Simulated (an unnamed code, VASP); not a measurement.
# Cross-check of WS2 (Tungstenite) between VASP and the unnamed code, part 2 of 2

Aim: how closely do two programs agree when they are given the same cell, functional and k mesh? The cell is taken from a series of runs on this material, whose earlier steps may have relaxed, scaled, displaced or heated it; both programs get it as it stands.

VASP 6.6.1 and the unnamed code.

So far. Step 2 (unnamed code: single point, r2SCAN with D4, pair 1): The run ends at a pressure of -0.28 GPa, with forces up to 0.24 eV/Å. Step 3 (VASP: single point, r2SCAN with D4, pair 1): The run ends at a pressure of -1.07 GPa, with forces up to 0.30 eV/Å.

## Step 6: unnamed code: single point, r2SCAN with D4, pair 2

Level of this step: the unnamed code beside VASP: Kohn-Sham DFT, plane waves, r2SCAN with D4 (unnamed code).

A single point takes one fixed geometry, so differences don't come from the geometry; what else differs is listed under the comparison. The cell compared in this pair holds 109.47 Å³, against 105.09 Å³ for the pair before.

The cell is taken from a series of runs on this material, whose earlier steps may have relaxed, scaled, displaced or heated it; both programs get it as it stands.

Contents of input.yaml:

```yaml
crystal:
  lattice:
    - [3.18, 0.0, 0.0]
    - [-1.59, 2.753960784, 0.0]
    - [0.0, 0.0, 12.5]
  atoms:
    - { symbol: W, position: [0.3333333333, 0.6666666667, 0.25] }
    - { symbol: W, position: [0.6666666667, 0.3333333333, 0.75] }
    - { symbol: S, position: [0.3333333333, 0.6666666667, 0.625] }
    - { symbol: S, position: [0.6666666667, 0.3333333333, 0.125] }
    - { symbol: S, position: [0.3333333333, 0.6666666667, 0.875] }
    - { symbol: S, position: [0.6666666667, 0.3333333333, 0.375] }
kpoints:
  mp_grid: { grid: [12, 12, 2] }
hamiltonian:
  xc: r2scan
  pseudopotentials: { kind: paw, source: dft }
  dispersion: d4
scf:
  occupations: { method: fixed }
  n_extra_bands: 6
  convergence: { dr2_threshold: 1.0e-09 }
output:
  eigenvalues: true
  forces: true
  stress: true
```

Command:

```bash
dft run input.yaml --threads 16 --pin off --max-ram 73728MiB --backend cpu --events-out ev --progress --plain --runs-dir out
```

Numbers of over 12 decimals in the logs are rounded to 6 here.

The program printed:

```text
[...]
Crystal: 6 atoms, lattice volume = 109.470 Å³
Basis set: ecut = 950 eV, 7197 PW (Γ), exchange–correlation on 144×144×576 points (64 copies of the dense FFT grid, shifted against one another)
Bands: 46, of which v1, the nominal top of the filled ones, is band 40 counted from 1 (39 counted from 0)
Symmetry: 24 space group operations
[...]
k-points: 38 of 288
[...]
k-point 0: bands = [... 36 lower, 10.2297, 10.9385, 11.5156, 12.6424, 15.0422, 15.0422, 15.0508, 15.0508, ... 2 higher]
  k-point 1: bands = [... 36 lower, 10.2074, 10.2074, 12.3171, 12.3171, 15.0376, 15.0376, 15.0376, 15.0376, ... 2 higher]
  k-point 2: bands = [... 36 lower, 10.2631, 11.1169, 11.5151, 12.4185, 14.9244, 14.9571, 14.9949, 15.0145, ... 2 higher]
  k-point 37: bands = [... 36 lower, 9.4275, 9.4275, 11.9391, 11.9391, 13.8919, 13.8919, 15.4554, 15.4554, ... 2 higher]
[key lines of the parts left out:]
SCF converged after 11 iterations
Free energy (F): -39413.913277 eV
Fermi energy:    12.642403 eV
P = ⅓ Tr σ = -0.9247 GPa (-9.247 kbar)
```

Run time: 5.7 s. Hardware: 16 threads of Arm Neoverse V2, shared host; peak memory 2.7 GiB.

The run ends at a pressure of -0.92 GPa, with forces up to 0.10 eV/Å.

## Step 7: VASP: single point, r2SCAN with D4, pair 2

The same cell, functional and mesh now go to VASP, with its own data sets.

Contents of INCAR:

```
SYSTEM = WS2
PREC = Accurate
ENCUT = 660
EDIFF = 1E-06
NELM = 120
ISMEAR = 0
SIGMA = 0.01
LREAL = .FALSE.
ALGO = Normal
METAGGA = R2SCAN
IVDW = 13
VDW_S6 = 1
VDW_S8 = 0.6018749
VDW_A1 = 0.51559235
VDW_A2 = 5.77342911
LASPH = .TRUE.
NBANDS = 24
LORBIT = 11
LWAVE = .FALSE.
LCHARG = .FALSE.
ISIF = 2
GGA_COMPAT = .FALSE.
EFERMI = MIDGAP
LMIXTAU = .TRUE.
KPAR = 2
```

Contents of POSCAR:

```
WS2
1.0
    3.1800000000      0.0000000000      0.0000000000
   -1.5900000000      2.7539607840      0.0000000000
    0.0000000000      0.0000000000     12.5000000000
W S
2 4
Direct
    0.3333333334      0.6666666668      0.2500000000
    0.6666666668      0.3333333334      0.7500000000
    0.3333333334      0.6666666668      0.6250000000
    0.6666666668      0.3333333334      0.1250000000
    0.3333333334      0.6666666668      0.8750000000
    0.6666666668      0.3333333334      0.3750000000
```

Contents of KPOINTS:

```
Automatic mesh
0
Gamma
12 12 2
0 0 0
```

The projector-augmented-wave data sets are W and S (PBE family, release 64).

Command:

```bash
mpirun -np 2 vasp_std
```

The program printed:

```text
[banner, memory and clock lines left out]
running    2 mpi-ranks, on    1 nodes
[...]
[... a notice as in an earlier step ...]

 LDA part: xc-table for (None), standard interpolation
 POSCAR, INCAR and KPOINTS ok, starting setup
[...]
entering main loop
       N       E                     dE             d eps       ncg     rms          rms(c)
DAV:   1     0.135782996041E+03    0.13578E+03   -0.19243E+04  1824   0.166E+03
DAV:   2    -0.127360660790E+03   -0.26314E+03   -0.25272E+03  2464   0.325E+02
DAV:   3    -0.146760922916E+03   -0.19400E+02   -0.19254E+02  2488   0.820E+01
DAV:   4    -0.147175465895E+03   -0.41454E+00   -0.41355E+00  2448   0.136E+01
[...]
DAV:  20    -0.140337417532E+03   -0.13965E-05   -0.16801E-05  2440   0.268E-02    0.438E-03
DAV:  21    -0.140337420103E+03   -0.25709E-05   -0.51759E-06  2064   0.219E-02    0.480E-03
DAV:  22    -0.140337420568E+03   -0.46478E-06   -0.38856E-07  1296   0.469E-03
   1 F= -.14126471E+03 E0= -.14126471E+03  d E =0.000000E+00
```

Hardware: 2 MPI ranks of Intel Xeon Platinum 8488C (Sapphire Rapids), shared host.

Parts of OUTCAR (step 7):

```text
  Edisp (eV):   -0.92729

  Total      -1.26368    -1.26368    -0.94219     0.00000    -0.00000     0.00000
  in kB     -18.49497   -18.49497   -13.78966     0.00000    -0.00000     0.00000
  external pressure =      -16.93 kB  Pullay stress =        0.00 kB

 POSITION                                       TOTAL-FORCE (eV/Angst)
 -----------------------------------------------------------------------------------
      0.00000      1.83597      3.12500        -0.000000      0.000000      0.000000
      1.59000      0.91799      9.37500         0.000000     -0.000000      0.000000
      0.00000      1.83597      7.81250        -0.000000      0.000000      0.170108
      1.59000      0.91799      1.56250         0.000000      0.000000      0.170108
      0.00000      1.83597     10.93750        -0.000000     -0.000000     -0.170108
      1.59000      0.91799      4.68750         0.000000      0.000000     -0.170108
 -----------------------------------------------------------------------------------
    total drift:                               -0.000000     -0.000000      0.000000

  FREE ENERGIE OF THE ION-ELECTRON SYSTEM (eV)
  ---------------------------------------------------
  free  energy   TOTEN  =      -141.2647116194 eV

  energy  without entropy=     -141.2647116194  energy(sigma->0) =     -141.26471162

[... 1 part as in an earlier step ...]

[... 2 further parts left out ...]
[key lines of the parts left out:]
E-fermi :   6.4913
```

The run ends at a pressure of -1.69 GPa, with forces up to 0.17 eV/Å.

## Step 8: Differences

What differs besides the data sets and the points named for the pairs above, as far as they apply: the data sets hold 80 valence electrons in the unnamed code (on PAW files that the input asks for by source) and 36 in VASP. Total energies have different zeros and are not compared.

The two programs side by side:

| quantity | unnamed code | VASP | difference |
| --- | --- | --- | --- |
| pressure (GPa) | -0.92 | -1.69 | +0.77 |
| gap on the k mesh (eV) | 1.156 | 1.171 | -0.016 |

Forces (eV/Å; atoms numbered as in POSCAR):

| atom | unnamed code x, y, z | VASP x, y, z |
| --- | --- | --- |
| W1 | 0.000, 0.000, 0.000 | 0.000, 0.000, 0.000 |
| W2 | 0.000, 0.000, 0.000 | 0.000, 0.000, 0.000 |
| S3 | 0.000, 0.000, 0.102 | 0.000, 0.000, 0.170 |
| S4 | 0.000, 0.000, 0.102 | 0.000, 0.000, 0.170 |
| S5 | 0.000, 0.000, -0.102 | 0.000, 0.000, -0.170 |
| S6 | 0.000, 0.000, -0.102 | 0.000, 0.000, -0.170 |

The forces differ by 32 meV/Å r.m.s., which is 40.0 % of the r.m.s. force of 0.080 eV/Å (both taken over all components). A gap on the mesh is an upper bound, since the band edges may lie between its points; neither run holds spin-orbit coupling, which can move the band edges of a compound of W.

## Step 9: unnamed code: single point, r2SCAN

A single point takes one fixed geometry, so differences don't come from the geometry; what else differs is listed under the comparison. The cell compared in this pair holds 114.72 Å³, against 109.47 Å³ for the pair before.

The cell is taken from a series of runs on this material, whose earlier steps may have relaxed, scaled, displaced or heated it; both programs get it as it stands.

input.yaml, the sections that differ from step 6:

```yaml
crystal:
  lattice:
    - [3.18, 0.0, 0.0]
    - [-1.59, 2.753960784, 0.0]
    - [0.0, 0.0, 13.1]
  atoms:
    - { symbol: W, position: [0.3333333333, 0.6666666667, 0.2270992366] }
    - { symbol: W, position: [0.6666666667, 0.3333333333, 0.7270992366] }
    - { symbol: S, position: [0.3333333333, 0.6666666667, 0.6078244275] }
    - { symbol: S, position: [0.6666666667, 0.3333333333, 0.1078244275] }
    - { symbol: S, position: [0.3333333333, 0.6666666667, 0.8463740458] }
    - { symbol: S, position: [0.6666666667, 0.3333333333, 0.3463740458] }
hamiltonian:
  xc: r2scan
  pseudopotentials: { kind: paw, source: dft }
# kpoints, scf, output: as in step 6
```

Command:

```bash
dft run input.yaml --threads 16 --pin off --max-ram 73728MiB --backend cpu --events-out ev --progress --plain --runs-dir out
```

The program printed:

```text
[...]
Crystal: 6 atoms, lattice volume = 114.724 Å³
Basis set: ecut = 950 eV, 7523 PW (Γ), exchange–correlation on 144×144×600 points (64 copies of the dense FFT grid, shifted against one another)
Bands: 46, of which v1, the nominal top of the filled ones, is band 40 counted from 1 (39 counted from 0)
Symmetry: 24 space group operations
[...]
k-points: 38 of 288
[...]
k-point 0: bands = [... 36 lower, 9.3946, 9.7600, 10.7422, 11.6532, 14.2246, 14.2246, 14.2297, 14.2297, ... 2 higher]
  k-point 1: bands = [... 36 lower, 9.3839, 9.3839, 11.3433, 11.3433, 14.2247, 14.2247, 14.2247, 14.2247, ... 2 higher]
  k-point 2: bands = [... 36 lower, 9.4482, 10.0542, 10.7339, 11.4787, 14.0706, 14.1334, 14.1823, 14.2174, ... 2 higher]
  k-point 37: bands = [... 36 lower, 8.6184, 8.6184, 11.1210, 11.1210, 13.0644, 13.0644, 14.6707, 14.6707, ... 2 higher]
[key lines of the parts left out:]
SCF converged after 11 iterations
Free energy (F): -39413.005480 eV
Fermi energy:    11.653202 eV
P = ⅓ Tr σ = -0.0927 GPa (-0.927 kbar)
```

Run time: 6.2 s. Hardware: 16 threads of Arm Neoverse V2, shared host; peak memory 2.8 GiB.

The run ends at a pressure of -0.09 GPa, with forces up to 0.044 eV/Å.

## Step 10: VASP: single point, r2SCAN

The same cell, functional and mesh now go to VASP, with its own data sets.

INCAR, as its differences from that of step 7:

```diff
@@ -10,7 +10,2 @@
 METAGGA = R2SCAN
-IVDW = 13
-VDW_S6 = 1
-VDW_S8 = 0.6018749
-VDW_A1 = 0.51559235
-VDW_A2 = 5.77342911
 LASPH = .TRUE.
```

Contents of POSCAR:

```
WS2
1.0
    3.1800000000      0.0000000000      0.0000000000
   -1.5900000000      2.7539607840      0.0000000000
    0.0000000000      0.0000000000     13.1000000000
W S
2 4
Direct
    0.3333333332      0.6666666668      0.2270992366
    0.6666666666      0.3333333334      0.7270992366
    0.3333333332      0.6666666668      0.6078244274
    0.6666666666      0.3333333334      0.1078244274
    0.3333333332      0.6666666668      0.8463740458
    0.6666666666      0.3333333334      0.3463740457
```

KPOINTS is that of step 7.

Command:

```bash
mpirun -np 2 vasp_std
```

The program printed:

```text
[... set-up lines as in an earlier step ...]
 entering main loop
       N       E                     dE             d eps       ncg     rms          rms(c)
DAV:   1     0.139242628481E+03    0.13924E+03   -0.18961E+04  1824   0.164E+03
DAV:   2    -0.127257708386E+03   -0.26650E+03   -0.25687E+03  2472   0.327E+02
DAV:   3    -0.146783218932E+03   -0.19526E+02   -0.19368E+02  2472   0.812E+01
DAV:   4    -0.147204854429E+03   -0.42164E+00   -0.42042E+00  2488   0.135E+01
[...]
DAV:  20    -0.140357450034E+03   -0.28121E-04   -0.13214E-05  2024   0.411E-02    0.948E-03
DAV:  21    -0.140357454007E+03   -0.39736E-05   -0.63774E-06  2008   0.263E-02    0.566E-03
DAV:  22    -0.140357454336E+03   -0.32839E-06   -0.10433E-07  1200   0.282E-03
   1 F= -.14035745E+03 E0= -.14035745E+03  d E =0.000000E+00
```

OUTCAR, selected parts (step 10):

```text
  Total       -0.5171661     -0.5171661     -0.7274260     -0.0000000     -0.0000000      0.0000000
  in kB       -7.2224481     -7.2224481    -10.1588190     -0.0000000     -0.0000000      0.0000000
  external PRESSURE =      -8.2012384 kB  Pullay stress =       0.0000000 kB

 POSITION                                       TOTAL-FORCE (eV/Angst)
 -----------------------------------------------------------------------------------
     -0.00000      1.83597      2.97500        -0.000000      0.000000     -0.000000
      1.59000      0.91799      9.52500         0.000000      0.000000     -0.000000
     -0.00000      1.83597      7.96250         0.000000     -0.000000      0.111344
      1.59000      0.91799      1.41250        -0.000000      0.000000      0.111344
     -0.00000      1.83597     11.08750         0.000000     -0.000000     -0.111344
      1.59000      0.91799      4.53750        -0.000000      0.000000     -0.111344
 -----------------------------------------------------------------------------------
    total drift:                                0.000001     -0.000000     -0.000018

  FREE ENERGIE OF THE ION-ELECTRON SYSTEM (eV)
  ---------------------------------------------------
  free  energy   TOTEN  =      -140.3574543357 eV

  energy  without entropy=     -140.3574543357  energy(sigma->0) =     -140.35745434

[... 1 part as in an earlier step ...]

[... 2 further parts left out ...]
[key lines of the parts left out:]
E-fermi :   5.9257
```

The run ends at a pressure of -0.82 GPa, with forces up to 0.11 eV/Å.

## Step 11: Differences

What differs besides the data sets and the points named for the pairs above, as far as they apply: the data sets hold 80 valence electrons in the unnamed code (on PAW files that the input asks for by source) and 36 in VASP. Total energies have different zeros and are not compared.

The two programs side by side:

| quantity | unnamed code | VASP | difference |
| --- | --- | --- | --- |
| pressure (GPa) | -0.09 | -0.82 | +0.73 |
| gap on the k mesh (eV) | 1.385 | 1.398 | -0.013 |

Forces (eV/Å; atoms numbered as in POSCAR):

| atom | unnamed code x, y, z | VASP x, y, z |
| --- | --- | --- |
| W1 | 0.000, 0.000, 0.000 | 0.000, 0.000, 0.000 |
| W2 | 0.000, 0.000, 0.000 | 0.000, 0.000, 0.000 |
| S3 | 0.000, 0.000, 0.044 | 0.000, 0.000, 0.111 |
| S4 | 0.000, 0.000, 0.044 | 0.000, 0.000, 0.111 |
| S5 | 0.000, 0.000, -0.044 | 0.000, 0.000, -0.111 |
| S6 | 0.000, 0.000, -0.044 | 0.000, 0.000, -0.111 |

The forces differ by 32 meV/Å r.m.s., which is 60.8 % of the r.m.s. force of 0.052 eV/Å (both taken over all components). A gap on the mesh is an upper bound, since the band edges may lie between its points; neither run holds spin-orbit coupling, which can move the band edges of a compound of W.

## Step 12: Results

* r.m.s. force difference (single point, r2SCAN with D4, pair 1): 31 meV/Å
* difference in pressure (single point, r2SCAN with D4, pair 1): 0.78 GPa
* r.m.s. force difference (single point, r2SCAN with D4, pair 2): 32 meV/Å
* difference in pressure (single point, r2SCAN with D4, pair 2): 0.77 GPa
* r.m.s. force difference (single point, r2SCAN): 32 meV/Å
* difference in pressure (single point, r2SCAN): 0.73 GPa

The r.m.s. force difference is 32 meV/Å (single point, r2SCAN with D4, pair 2), beyond the 12 meV/Å picked in this series as the mark of a large difference. The data sets hold unlike numbers of valence electrons (80 in the unnamed code and 36 in VASP), so part of the differences may come from the potentials. Single point, r2SCAN with D4, pair 1, VASP with the data sets W_sv and S and a cutoff of 550 eV: r.m.s. force difference goes from 31 to 6.3 meV/Å; the difference in pressure goes from 0.78 to -0.13 GPa; the difference in gap on the k mesh goes from -0.018 to -0.013 eV. What causes the difference of the single point, r2SCAN with D4, pair 2 pair stays open here. What causes the difference of the single point, r2SCAN pair stays open here. 2 further pairs of this series are not shown here. Such differences can come from data sets, numerical settings and the points named under the comparisons, not from the functional's error against experiment.

[Lines on the potential files, build, host, timing and source positions are cut from VASP's logs without a mark.]

[Logs are printed without paths, hosts, clocks, repeated set-up lines and the standing remarks that a program may print on its own settings, such as how far it seeks lower states.]

[Hosts, paths, dates, database ids (printed as entryN), source tags and the programs' standing remarks are cut or masked in the printed files.]

[VASP runs that did not converge can be left out without a line of their own.]
